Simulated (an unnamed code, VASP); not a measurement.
# C in two plane-wave programs

Aim: how closely do two programs agree when they are given the same cell, functional and k mesh? The structure shown is the start of the unnamed-code relaxation below; VASP solves that cell, so the two are compared at the walk's first step.

Calculated with the unnamed code; plane waves, with VASP 6.6.1 beside it; r2SCAN with D3(BJ).

## Step 1: Starting point

The cell holds 6 atoms: 6 C. Cell: a = 2.460 Å, b = 2.460 Å, c = 26.146 Å, α = 90.0°, β = 90.0°, γ = 120.0°. It derives from C. As first built, before any earlier steps moved the atoms or strained the cell (in the runner's words): kind sheets cut from a layered crystal; sheets 3. Vacuum lies along c.

## Step 2: unnamed code: relaxation, r2SCAN with D3(BJ)

The unnamed code runs on its default PAW (the set named soft_2) files.

The two programs are compared at the cell with which this relaxation starts, whose forces are those of its first step.

Contents of input.yaml:

```yaml
crystal:
  lattice:
    - [2.46, 0.0, 0.0]
    - [-1.23, 2.130422493, 0.0]
    - [0.0, 0.0, 26.1458333333]
  atoms:
    - { symbol: C, position: [0.666666667, 0.333333333, 0.71314741] }
    - { symbol: C, position: [0.0, 0.0, 0.712465339] }
    - { symbol: C, position: [0.666666667, 0.333333333, 0.416446215] }
    - { symbol: C, position: [0.0, 0.0, 0.415764143] }
    - { symbol: C, position: [0.333333333, 0.666666667, 0.288216733] }
    - { symbol: C, position: [0.0, 0.0, 0.28685259] }
kpoints:
  mp_grid: { grid: [18, 18, 1] }
scf:
  occupations: { method: fermi_dirac, width: 0.05 }
  n_extra_bands: 8
hamiltonian:
  xc: r2scan
  pseudopotentials: { kind: paw }
  dispersion: d3bj
output:
  forces: true
  write_potential: true
  volumetric_format: []
efield:
  axis: 3
  dipole_correction: true
relax:
  f_tol: 0.03
  max_steps: 45
  cell: { fix: [c, alpha, beta] }
```

Launch:

```
dft run input.yaml --threads 2 --pin off --max-ram 4096MiB --backend cpu --events-out ev --progress --plain --runs-dir out
```

Numbers of over 12 decimals in the logs are rounded to 6 here.

The program printed:

```text
Warning: the engine holds no damping parameters fitted to this dispersion correction and functional, so the run takes those fitted to r2scan beside the three-body term, which d3bj leaves out (hamiltonian.dispersion, under Limitations)
scf.n_extra_bands = 8 over 12 filled bands (N_el = 24.0): the run solves 20 bands
Engine: dft, aarch64-unknown-linux-gnu
Pseudopotentials: kind: paw
Pseudopotential: C, paw, valence charge 4, recommended cutoff 500 eV (meta_gga), C.paw
Functional definition: r2SCAN
  parameter k0 = 0.174
  parameter k1 = 0.065
  parameter a1 = 4.9479
  exchange = r2scan_x(k0 = k0, k1 = k1, a1 = a1)
  correlation = r2scan_c
Crystal: 6 atoms, lattice volume = 137.026 Å³
Basis set: ecut = 500 eV, 3521 PW (Γ), exchange–correlation on 72×72×768 points (64 copies of the dense FFT grid, shifted against one another)
Bands: 20, of which v1, the nominal top of the filled ones, is band 12 counted from 1 (11 counted from 0)
Symmetry: 6 space group operations
Space group: P3m1 (ITA 156), of the structure as read, at distance tolerance 5.2e-5 Å
k-points: 37 of 324 (time reversal used)
Non-local potential: C, projectors of the file, l = 0: 2, l = 1: 2, l = 2: 1
PAW form: soft (Blöchl's): semilocal exchange-correlation on the pseudo side does not see the compensation charge
PAW frozen core: C, regenerated for the run's functional (the file was generated under x = pbe(κ = 0.804, μ = 0.219515), c = pbe(β = 0.066725))
PAW one-centre angular grid: C, 302 points (default); XC on 239 of its mesh's 2573 points in the sphere
Initial density: superposition of atomic densities (neutral atoms: chi_scale 0, normalization atom), corrected by the library's trained network
Initial wavefunctions: pseudopotential atomic-orbital guess
Functional: x = r2scan, c = r2scan; τ floored in thin density (d = 2e-4 eV/Å³)
SCF iter   1: F=—  HF=-1510.081249 eV  |F-HF|=—  |Δ(HF+E_count)|=         —  Δρ=5.05e-3  dr2=2.30e-2  dr2_τ=1.22e0  ethr=1.77e-3  p=-0.000 e·Å  D=-4.08e-4 V/Å  ΔV_dip=0.01 eV  dr2_dipole=5.43e-3  V_vac-E_F(+/−)=4.39/4.38 eV  ⟨swp⟩=7.4  Hψ=4488  notcnv=0  defer=8
efield: sawtooth ramp at fractional position 0.9500 (placed from the atoms, in the widest stretch of the axis that holds none; the zero of the levels goes with the place), width 0.1000; the density the first Hamiltonian is built on has a dipole p = -0.000 e·Å; the dipole correction subtracts the counter field D = -4.08e-4 V/Å, which shifts the + side's vacuum level by +0.01 eV against the − side's; the planar-averaged density in the ramp window peaks in size at 1.1e-4 e/Å³
preconditioner: auto → LDOS  [insulator: Δε(μ)=0.208 eV  Ē_g=16.622 eV  σ=0.050 eV  W_gap=0.78  n_scr=16 (ndim 8)  ℏωp=15.5 eV  f_vac=0.593  D(μ)=0.10/eV (n_scr^D=2)  ε∞_Penn≈1.9  β→1.0]
SCF iter   2: F=—  HF=-1510.203790 eV  |F-HF|=—  |Δ(HF+E_count)|=   1.23e-1  Δρ=1.51e-3  dr2=1.95e-2  dr2_τ=2.22e-4  ethr=9.60e-5  p=0.002 e·Å  D=3.08e-3 V/Å  ΔV_dip=-0.08 eV  dr2_dipole=4.74e-3  V_vac-E_F(+/−)=4.17/4.25 eV  ⟨swp⟩=3.2  Hψ=1836  notcnv=0  defer=82
SCF iter   3: F=—  HF=-1510.201431 eV  |F-HF|=—  |Δ(HF+E_count)|=   2.36e-3  Δρ=9.50e-4  dr2=4.32e-3  dr2_τ=6.84e-5  ethr=8.11e-5  p=0.003 e·Å  D=3.95e-3 V/Å  ΔV_dip=-0.10 eV  dr2_dipole=1.13e-4  V_vac-E_F(+/−)=4.29/4.40 eV  ⟨swp⟩=2.6  Hψ=1168  notcnv=0  defer=82
SCF iter   4: F=—  HF=-1510.200495 eV  |F-HF|=—  |Δ(HF+E_count)|=   9.36e-4  Δρ=1.41e-4  dr2=2.45e-5  dr2_τ=5.39e-6  ethr=1.80e-5  p=0.001 e·Å  D=1.22e-3 V/Å  ΔV_dip=-0.03 eV  dr2_dipole=1.74e-6  V_vac-E_F(+/−)=4.28/4.31 eV  ⟨swp⟩=2.2  Hψ=1389  notcnv=0  defer=77
SCF iter   5: F=—  HF=-1510.200509 eV  |F-HF|=—  |Δ(HF+E_count)|=   1.35e-5  Δρ=8.10e-5  dr2=1.39e-5  dr2_τ=9.51e-7  ethr=1.02e-7  p=0.001 e·Å  D=1.67e-3 V/Å  ΔV_dip=-0.04 eV  dr2_dipole=3.68e-6  V_vac-E_F(+/−)=4.27/4.32 eV  ⟨swp⟩=2.1  Hψ=1257  notcnv=0  defer=77
SCF iter   6: F=—  HF=-1510.200507 eV  |F-HF|=—  |Δ(HF+E_count)|=   1.66e-6  Δρ=3.00e-5  dr2=2.26e-6  dr2_τ=3.35e-8  ethr=5.79e-8  p=0.001 e·Å  D=1.54e-3 V/Å  ΔV_dip=-0.04 eV  dr2_dipole=6.44e-7  V_vac-E_F(+/−)=4.27/4.31 eV  ⟨swp⟩=2.2  Hψ=1045  notcnv=0  defer=77
SCF iter   7: F=—  HF=-1510.200507 eV  |F-HF|=—  |Δ(HF+E_count)|=   2.74e-7  Δρ=1.17e-5  dr2=2.08e-7  dr2_τ=3.74e-9  ethr=9.44e-9  p=0.001 e·Å  D=1.43e-3 V/Å  ΔV_dip=-0.04 eV  dr2_dipole=1.51e-8  V_vac-E_F(+/−)=4.27/4.31 eV  ⟨swp⟩=2.1  Hψ=899  notcnv=0  defer=77
SCF iter   8: F=-1510.200507 eV  HF=-1510.200507 eV  |F-HF|=3.13e-9  |Δ(HF+E_count)|=   2.99e-8  Δρ=2.31e-6  dr2=6.87e-9  dr2_τ=1.59e-10  ethr=4.17e-10  p=0.001 e·Å  D=1.41e-3 V/Å  ΔV_dip=-0.04 eV  dr2_dipole=8.11e-10  V_vac-E_F(+/−)=4.27/4.31 eV  ⟨swp⟩=9.0  Hψ=4150  notcnv=0
SCF 1 converged in 8 iterations: F = -1510.200507 eV  dr2 = 6.87e-9
  greatest PAW one-centre occupation: 0.686 electrons in one spin orbital (limit 2), on the C atom at site 3 (counted from 0), in its partial waves of l = 0
[...]
preconditioner: auto → LDOS  [metal: Δε(μ)=0.002 eV  Ē_g=16.703 eV  σ=0.050 eV  W_gap=0.01  n_scr=16 (ndim 8)  ℏωp=15.6 eV  f_vac=0.592  D(μ)=0.25/eV (n_scr^D=4)  β→1.0]
SCF iter   2: F=—  HF=-1510.219063 eV  |F-HF|=—  |Δ(HF+E_count)|=   5.07e-7  Δρ=8.22e-6  dr2=9.05e-8  dr2_τ=8.46e-9  ethr=3.07e-10  p=0.001 e·Å  D=1.33e-3 V/Å  ΔV_dip=-0.03 eV  dr2_dipole=2.09e-9  V_vac-E_F(+/−)=4.26/4.29 eV  ⟨swp⟩=3.0  Hψ=1473  notcnv=0
SCF iter   3: F=—  HF=-1510.219063 eV  |F-HF|=—  |Δ(HF+E_count)|=   2.21e-8  Δρ=2.00e-6  dr2=6.34e-9  dr2_τ=4.97e-10  ethr=3.07e-10  p=0.001 e·Å  D=1.34e-3 V/Å  ΔV_dip=-0.04 eV  dr2_dipole=4.54e-10  V_vac-E_F(+/−)=4.26/4.29 eV  ⟨swp⟩=2.0  Hψ=1192  notcnv=0
SCF iter   4: F=—  HF=-1510.219063 eV  |F-HF|=—  |Δ(HF+E_count)|=   1.13e-9  Δρ=4.06e-7  dr2=3.58e-10  dr2_τ=6.19e-12  ethr=2.64e-11  p=0.001 e·Å  D=1.33e-3 V/Å  ΔV_dip=-0.03 eV  dr2_dipole=2.73e-11  V_vac-E_F(+/−)=4.26/4.29 eV  ⟨swp⟩=2.0  Hψ=1064  notcnv=0
iter 5 met the thresholds in force, and the SCF goes on: an eigenvalue changes by 2.79 meV, over its tolerance of 1.00 meV (output.eigenvalues, Limitations)
SCF iter   5: F=-1510.219063 eV  HF=-1510.219063 eV  |F-HF|=6.09e-11  |Δ(HF+E_count)|=  6.84e-11  Δρ=5.76e-8  dr2=2.38e-12  dr2_τ=3.69e-13  ethr=1.00e-12  p=0.001 e·Å  D=1.34e-3 V/Å  ΔV_dip=-0.03 eV  dr2_dipole=1.20e-15  V_vac-E_F(+/−)=4.26/4.29 eV  ⟨swp⟩=9.6  Hψ=4573  notcnv=0
SCF iter   6: F=-1510.219063 eV  HF=-1510.219063 eV  |F-HF|=1.46e-11  |Δ(HF+E_count)|=  6.43e-11  Δρ=1.31e-8  dr2=6.86e-13  dr2_τ=2.00e-14  ethr=1.00e-12  p=0.001 e·Å  D=1.34e-3 V/Å  ΔV_dip=-0.03 eV  dr2_dipole=5.49e-14  V_vac-E_F(+/−)=4.26/4.29 eV  ⟨swp⟩=6.2  Hψ=3564  notcnv=0
SCF 5 converged in 6 iterations: F = -1510.219063 eV  dr2 = 6.86e-13
  greatest PAW one-centre occupation: 0.687 electrons in one spin orbital (limit 2), on the C atom at site 5 (counted from 0), in its partial waves of l = 0
relax step   5: F+E_penalty+E_count = -1510.21906299 eV  Δ(F+E_penalty+E_count) = +7.790e-5 eV  max|allowed force component| = 3.885e-3 eV/Å  Δτ_max = 0.0000 Å  P = -0.006 GPa  Ω = 136.536 Å³  fix = [c, alpha, beta]  reactions: c -0.020 GPa  stress off target by 1.01e-3 GPa on what of the cell is left free  SCF on the basis re-selected at this cell (its energy is not comparable with the rows above)  (6 SCF iters)
basis re-selected at this cell: Δ(F+E_penalty+E_count) = +7.790e-5 eV, ΔP = +0.000 GPa vs the last step (what re-selecting the basis moved, of the pressure what is left beyond the Pulay correction that the steps carried, after the strain that the cell walked since its last selection, with what the two solves' SCF thresholds leave and, on support functions, any second-order correction that the steps lacked; it is no m [...]
WARN: The output density's exchange-correlation potential varies sharply where the density is thin. Do not read a vacuum level from v_tot or v_xc, or from such a field of the output density. On a cell that repeats whose density bears no net charge and no dipole along the vacuum's axis use v_es (v_loc + v_h of the components); under efield.dipole_correction with no amplitude use v_es + v_field, which holds any externa [...]
SCF converged after 6 iterations
an eigenvalue changed by more than its tolerance at an iteration that met the thresholds in force, so the SCF went on 1 time: the last check found none over its tolerance
Free energy (F): -1510.219063 eV
Harris-Foulkes:  -1510.219063 eV  (|F-HF|=1.46e-11)
Internal energy: -1510.217341 eV  (E = F + TS)
E sigma→0 (E₀):  -1510.218202 eV
Entropy (-TS):   -0.001722 eV (-0.287 meV/atom)
Fermi energy:    0.092190 eV
Dipole field:    D = 0.001335 V/Å  (p = 0.001007 e·Å, saw-weighted, corrected)
Work function:   Φ+ = 4.2566 eV   Φ− = 4.2915 eV
Levels:          The Fermi level and band energies are counted from a zero that moves with the ramp; work functions are not
--- Per-component energies (eV) ---
  E_band       = -232.525059
  E_kinetic    = 545.347775
  E_local      = -9651.197624  (includes V_loc(G=0)·N_el)
  E_nonlocal   = 161.715839
  E_hartree    = 4561.242730
  E_xc         = -283.200689
  E_vxc        = -392.505301  (∫ρ·V_xc dr)
  E_paw        = -605.289609  (= ΣΔE_a)
  E_vpaw       = -40.543056  (= ΣTr[D̂ρ^β])
  E_aug_tail   = 0.000032  (compensation charges beyond the density's cutoff)
  E_vtau       = 22.148450  (kinetic-family band-sum trace: ∫τ·v_τ [+ j·A + Jᵃ·Aᵃ] dr)
  E_efield     = 0.000001  (sawtooth field / dipole correction)
  E_vefield    = 0.023330  (∫n·V_field dr)
  E_ewald      = 3761.594864
  E_disp       = -0.282016  (pairwise vdW)
  E_core_change = -0.148642  (= ΣΔE_core)
  E_smearing   = -0.001722  (= −TS)
  E_closure    = -0.000000  (closes the sum)
  Σ components = -1510.219063   (vs F -1510.219063, Δ=0.00e0)
--- Forces (eV/Å), atoms counted from 1 ---
  atom   1  C      0.00000000    -0.00000000    -0.00181630
  atom   2  C      0.00000000     0.00000000    -0.00126228
  atom   3  C      0.00000000    -0.00000000     0.00230368
  atom   4  C      0.00000000     0.00000000     0.00389678
  atom   5  C      0.00000000     0.00000000    -0.00149896
  atom   6  C      0.00000000    -0.00000000    -0.00155490
  max |Σ_I F_I| component: 6.80e-5 eV/Å
--- Stress (GPa, compression-positive) ---
        0.001012       0.000000      -0.000000
        0.000000       0.001012       0.000000
       -0.000000       0.000000      -0.019951
  P = ⅓ Tr σ = -0.0060 GPa (-0.060 kbar)
--- Band table (eV; the first three rows and the last of 37) ---
  k-point 0: bands = [... 8 lower, -3.1520, -3.1520, -3.1431, -3.1431, 3.5530, 3.9837, 4.1815, 5.0537, ... 4 higher]
  k-point 1: bands = [... 8 lower, -3.4629, -3.3369, -3.3207, -3.3093, 3.6539, 4.0838, 4.2829, 5.1546, ... 4 higher]
  k-point 2: bands = [... 8 lower, -4.3401, -3.7814, -3.7673, -3.7516, 3.9564, 4.3842, 4.5869, 5.4574, ... 4 higher]
  k-point 36: bands = [... 8 lower, -11.0854, -0.2328, 0.0900, 0.0914, 0.0936, 0.0936, 0.4460, 11.1273, ... 4 higher]
--- Relaxed structure (4 steps of the walk, 4 accepted, 1 SCFs on fresh bases) ---
  F+E_penalty+E_count = -1510.21906299 eV   max|allowed force component| = 3.885e-3 eV/Å   (the final SCF, on the basis selected at the relaxed cell)
  cell:  # Å, volume = 136.5364 Å³
    - [2.455601, 0, 0]
    - [-1.227800, 2.126612, 0]
    - [0, 0, 26.1458333333]
  atoms:
    - { symbol: C, position: [0.666667, 0.333333, 0.711327] }
    - { symbol: C, position: [-1.0147581401183159e-17, 6.1679056995423696e-18, 0.711327] }
    - { symbol: C, position: [0.666667, 0.333333, 0.417249] }
    - { symbol: C, position: [-8.093200027163178e-18, 6.167905699542365e-18, 0.417237] }
    - { symbol: C, position: [0.333333, 0.666667, 0.287871] }
    - { symbol: C, position: [-8.442573097340035e-18, 6.167905699542375e-18, 0.287881] }
```

Elapsed: 55 s, on 2 threads of Arm Neoverse V1, shared host; peak memory 0.62 GiB.

In the SCF lines HF is the Harris–Foulkes energy and dr2 the Hartree energy of the density residual, in eV; the loop may stop once dr2 is under the threshold and the program's other checks hold. Hψ counts applications of the Hamiltonian.

[end of part 1 of 2]

[Lines on the potential files, build, host, timing and source positions are cut from VASP's logs without a mark.]

[Logs are printed without paths, hosts, clocks, repeated set-up lines and the standing remarks that a program may print on its own settings, such as how far it seeks lower states.]

[Hosts, paths, dates, database ids (printed as entryN), source tags and the programs' standing remarks are cut or masked in the printed files.]

[VASP runs that did not converge can be left out without a line of their own.]
